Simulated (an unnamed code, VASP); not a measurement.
# Cross-check of BeSe between VASP and the unnamed code, part 2 of 2

Wanted: the spread between two codes on one cell, functional and k mesh. The cell is taken from a series of VASP runs on this material, whose earlier steps may have relaxed, scaled or displaced it; both programs get it as it stands. Other levels of theory on this material are compared in a session of their own.

VASP 6.6.1 and the unnamed code.

So far: Set-up; the unnamed code: band structure, LDA, spin-orbit coupling; VASP: band structure, LDA, spin-orbit coupling.

## 3. VASP: band structure, LDA, spin-orbit coupling (continued)

Level of this step: LDA, spin-orbit coupling; plane waves and PAW (Be, Se) (VASP).

Numbers of over 12 decimals in the logs are rounded to 6 here.

OUTCAR, selected parts (step 3):

```text
ion  position               nearest neighbor table
   1  0.000  0.000  0.000-   2 2.20   2 2.20   2 2.20   2 2.20
   2  0.250  0.250  0.250-   1 2.20   1 2.20   1 2.20   1 2.20

  LATTYP: Found a face centered cubic cell.
 ALAT       =     5.0700000000

 Subroutine GETGRP returns: Found 24 space group operations
 (whereof 24 operations were pure point group operations)

The static configuration has the point symmetry T_d .

 Found     73 irreducible k-points:

   k-points           NKPTS =     73   k-points in BZ     NKDIM =     73   number of bands    NBANDS=     20

   dimension x,y,z NGX =    24 NGY =   24 NGZ =   24
   dimension x,y,z NGXF=    48 NGYF=   48 NGZF=   48

   ENCUT  =  400.0 eV  29.40 Ry    5.42 a.u.   5.85  5.85  5.85*2*pi/ulx,y,z

   NELECT =       8.0000    total number of electrons

 k-points in reciprocal lattice and weights: Automatic mesh
   0.00000000  0.00000000  0.00000000       0.001
   0.10000000  0.00000000  0.00000000       0.004
  -0.10000000  0.00000000  0.00000000       0.004
   0.20000000  0.00000000  0.00000000       0.004
  -0.20000000  0.00000000  0.00000000       0.004
   0.30000000  0.00000000  0.00000000       0.004
  -0.30000000  0.00000000  0.00000000       0.004
   0.40000000  0.00000000  0.00000000       0.004
  -0.40000000  0.00000000  0.00000000       0.004
[...]
-0.30000000  0.40000000  0.20000000       0.024
  -0.30000000  0.50000000  0.20000000       0.012

 average (electrostatic) potential at core
       1 -32.6885       2 -59.7944

 E-fermi :   3.9935

 k-point     1 :       0.0000    0.0000    0.0000
  band No.  band energies     occupation
    ...
      4       3.4434      1.00000
      5       3.8954      1.00000
      6       3.8954      1.00000
      7       3.8954      1.00000
      8       3.8954      1.00000
      9       8.2645      0.00000
     10       8.2645      0.00000
     11       8.6651      0.00000
     12       8.6651      0.00000
     13       8.6871      0.00000
    ...

 k-point     2 :       0.1000    0.0000    0.0000
  band No.  band energies     occupation
    ...
      4       2.7315      1.00000
      5       3.4942      1.00000
      6       3.4942      1.00000
      7       3.7372      1.00000
      8       3.7374      1.00000
      9       8.3412      0.00000
     10       8.3412      0.00000
     11       8.9155      0.00000
     12       8.9155      0.00000
     13       8.9403      0.00000
    ...

 k-point     3 :      -0.1000    0.0000    0.0000
  band No.  band energies     occupation
    ...
      4       2.7315      1.00000
      5       3.4942      1.00000
      6       3.4942      1.00000
      7       3.7372      1.00000
      8       3.7374      1.00000
      9       8.3412      0.00000
     10       8.3412      0.00000
     11       8.9155      0.00000
     12       8.9155      0.00000
     13       8.9403      0.00000
    ...

  Total        0.1762856      0.1762856      0.1762856      0.0000000      0.0000000      0.0000000
  in kB        8.6688924      8.6688924      8.6688924      0.0000000      0.0000000      0.0000000
  external PRESSURE =       8.6688924 kB  Pullay stress =       0.0000000 kB

  energy-cutoff  :      400.00
  volume of cell :       32.58
      direct lattice vectors                 reciprocal lattice vectors
     0.000000000  2.535000000  2.535000000    -0.197238659  0.197238659  0.197238659
     2.535000000  0.000000000  2.535000000     0.197238659 -0.197238659  0.197238659
     2.535000000  2.535000000  0.000000000     0.197238659  0.197238659 -0.197238659

 POSITION                                       TOTAL-FORCE (eV/Angst)
 -----------------------------------------------------------------------------------
      0.00000      0.00000      0.00000         0.000000      0.000000      0.000000
      1.26750      1.26750      1.26750        -0.000000     -0.000000     -0.000000
 -----------------------------------------------------------------------------------
    total drift:                               -0.000000     -0.000000     -0.000000

  FREE ENERGIE OF THE ION-ELECTRON SYSTEM (eV)
  ---------------------------------------------------
  free  energy   TOTEN  =       -10.0260583321 eV

  energy  without entropy=      -10.0260583321  energy(sigma->0) =      -10.02605833

 Spin-Orbit-Coupling matrix elements
 Ion:    1  E_soc:     -0.0000052
 Ion:    2  E_soc:     -0.0351012

 total charge
# of ion       s       p       d       tot
------------------------------------------
    1        0.386   0.650   0.000   1.037
    2        1.428   2.548   0.035   4.010
--------------------------------------------------
tot          1.814   3.198   0.035   5.047

 magnetization (x)
# of ion       s       p       d       tot
------------------------------------------
    1        0.000   0.000   0.000   0.000
    2       -0.000  -0.000   0.000  -0.000
--------------------------------------------------
tot         -0.000   0.000   0.000   0.000

 magnetization (y)
# of ion       s       p       d       tot
------------------------------------------
    1        0.000   0.000   0.000   0.000
    2        0.000   0.000  -0.000   0.000
--------------------------------------------------
tot          0.000   0.000  -0.000   0.000

 magnetization (z)
# of ion       s       p       d       tot
------------------------------------------
    1       -0.000  -0.000   0.000  -0.000
    2        0.000  -0.000   0.000  -0.000
--------------------------------------------------
tot         -0.000  -0.000   0.000  -0.000

[... 3 further parts left out ...]
```

The run ends at a pressure of 0.87 GPa.

## 4. Side by side

Known differences besides the potentials themselves: spin-orbit coupling enters by fully relativistic files in the unnamed code and inside the spheres in VASP; the two LDA forms differ slightly; the data sets hold 18 valence electrons in the unnamed code (fully relativistic PAW (standard-fr) files) and 8 in VASP; the cutoff is 420 eV in the unnamed code and 400 eV in VASP; VASP's log shows a relativistic correction to its local exchange, the unnamed code's none. Total energies have different zeros and are not compared.

Both answers:

```tsv
quantity	unnamed code	VASP	difference
pressure (GPa)	0.58	0.87	-0.28
gap over the path points (eV)	2.238	2.228	+0.010
```

Levels at points of the path, from each program's valence-band top (eV; 6 filled, then empty):

```tsv
k (reciprocal lattice)	unnamed code	VASP
0.000 0.000 0.000	-0.46 -0.46 0.00 0.00 0.00 0.00 4.34 4.34 4.79 4.79 4.81 4.81	-0.45 -0.45 0.00 0.00 0.00 0.00 4.37 4.37 4.77 4.77 4.79 4.79
0.167 0.000 0.167	-1.97 -1.97 -1.27 -1.27 -1.06 -1.06 4.02 4.02 6.13 6.13 6.43 6.43	-1.97 -1.97 -1.27 -1.27 -1.06 -1.06 4.01 4.01 6.14 6.14 6.42 6.42
0.333 0.000 0.333	-4.32 -4.32 -2.58 -2.58 -2.38 -2.38 2.91 2.91 4.70 4.70 9.46 9.46	-4.33 -4.33 -2.59 -2.59 -2.38 -2.38 2.90 2.90 4.68 4.68 9.45 9.45
0.500 0.000 0.500	-5.45 -5.45 -3.07 -3.07 -2.87 -2.87 2.24 2.24 3.99 3.99 11.69 11.69	-5.46 -5.46 -3.08 -3.08 -2.88 -2.88 2.23 2.23 3.97 3.97 11.68 11.68
0.500 0.083 0.583	-5.35 -5.33 -3.31 -3.28 -3.11 -3.10 2.83 2.83 4.48 4.50 10.90 10.93	-5.36 -5.34 -3.31 -3.28 -3.11 -3.11 2.83 2.83 4.46 4.48 10.90 10.93
0.500 0.183 0.683	-4.99 -4.92 -3.96 -3.87 -3.57 -3.56 4.70 4.70 6.07 6.10 8.39 8.40	-4.99 -4.93 -3.97 -3.88 -3.58 -3.56 4.69 4.69 6.04 6.08 8.39 8.40
0.500 0.250 0.750	-4.79 -4.62 -4.33 -4.13 -3.67 -3.66 5.92 5.92 7.00 7.00 7.12 7.13	-4.79 -4.63 -4.34 -4.14 -3.68 -3.67 5.91 5.91 7.00 7.00 7.09 7.10
0.450 0.300 0.750	-4.91 -4.79 -4.37 -4.24 -3.25 -3.22 4.77 4.79 6.81 6.85 7.99 8.01	-4.91 -4.80 -4.38 -4.25 -3.25 -3.23 4.76 4.78 6.79 6.83 7.98 8.01
0.408 0.342 0.750	-5.01 -4.92 -4.47 -4.36 -2.69 -2.68 3.75 3.76 6.69 6.74 9.07 9.12	-5.02 -4.92 -4.47 -4.37 -2.70 -2.68 3.73 3.75 6.67 6.72 9.07 9.11
0.350 0.350 0.700	-4.99 -4.84 -4.66 -4.50 -2.32 -2.31 3.72 3.73 7.71 7.76 9.08 9.08	-5.00 -4.85 -4.67 -4.51 -2.32 -2.32 3.70 3.72 7.69 7.74 9.07 9.07
```

Among the levels compared at these points, filled levels agree within 11 meV and empty ones within 31 meV.

## 5. Outcome

```
difference in gap over the path points (band structure, LDA, spin-orbit coupling) : 0.010 eV
```

**Reading.** The difference in gap over the path points is 0.010 eV (band structure, LDA, spin-orbit coupling), within the 0.08 eV picked in this series as the mark of a large difference. 5 further runs of this series are not shown here. Such differences can come from data sets, numerical settings and the points named under the comparisons, not from the functional's error against experiment.

Measured cost of the runs behind these results (SCF and bands, LDA, spin-orbit, BeSe, 2 atoms, k-mesh 10×10×10), on shared hosts:

| program | cutoff | hardware | wall time |
| --- | --- | --- | --- |
| VASP | 400 eV | 4 MPI ranks of Intel Xeon 6975P-C (Granite Rapids) | not given |
| unnamed code | 420 eV | 2 threads of Arm Neoverse N1 | 14 s |

[Lines on the potential files, build, host, timing and source positions are cut from VASP's logs without a mark.]

[Logs are printed without paths, hosts, clocks, repeated set-up lines and the standing remarks that a program may print on its own settings, such as how far it seeks lower states.]

[Hosts, paths, dates, database ids (printed as entryN), source tags and the programs' standing remarks are cut or masked in the printed files.]
